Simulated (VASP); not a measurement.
The system is Si.

```
CELL_PARAMETERS angstrom
3.83132 0.00000 0.00000
-1.91566 3.31802 0.00000
0.00000 0.00000 6.33262
ATOMIC_POSITIONS crystal
Si 0.66667 0.33333 0.93699
Si 0.33333 0.66667 0.43699
Si 0.66667 0.33333 0.56301
Si 0.33333 0.66667 0.06301
```

```yaml
Program: VASP 6.6.1
Task: relaxation of cell and atoms
Functional: revPBE
Potentials_or_basis: VASP PAW PBE potentials, release 64 (Si)
Cutoff: 600 eV
k_mesh: 8 × 8 × 4
Occupations: fermi-dirac, width 0.05 eV
Spin: no spin polarisation
```

At the start: pressure 2.4 GPa; volume 20.13 Å³/atom.

**Question.** Where does the relaxation end?

**Answer.** Over 5 steps the energy falls by 4.0 meV/atom and the volume is 20.66 Å³/atom (+2.7 %); space group P6_3/mmc (No. 194, to 0.05 Å).

Step by step:
```
step  energy change (eV)  largest force (eV/Å)  pressure (GPa)  volume (Å³)
   1              0.0000                0.0067            2.43        80.50
   2             -0.0093                0.0187           -1.44        84.10
   3             -0.0159                0.0142            0.01        82.66
   4             -0.0159                0.0143           -0.04        82.70
   5             -0.0160                0.0017            0.02        82.65
```

Final structure:
```
CELL_PARAMETERS angstrom
3.86585 0.00000 0.00000
-1.93293 3.34793 0.00000
0.00000 0.00000 6.38568
ATOMIC_POSITIONS crystal
Si 0.66667 0.33333 0.93712
Si 0.33333 0.66667 0.43712
Si 0.66667 0.33333 0.56288
Si 0.33333 0.66667 0.06288
```

Caveat: the PAW data sets were made with another functional, which shifts forces and pressure a little.

The revPBE cell relaxation behind this (4 atoms in its input) took 92 s (wall time) on one MPI rank of AMD EPYC 7R43 (Zen 3). Command: `mpirun -np 1 vasp_std > vasp.out`. The host was shared, so the time is rough.
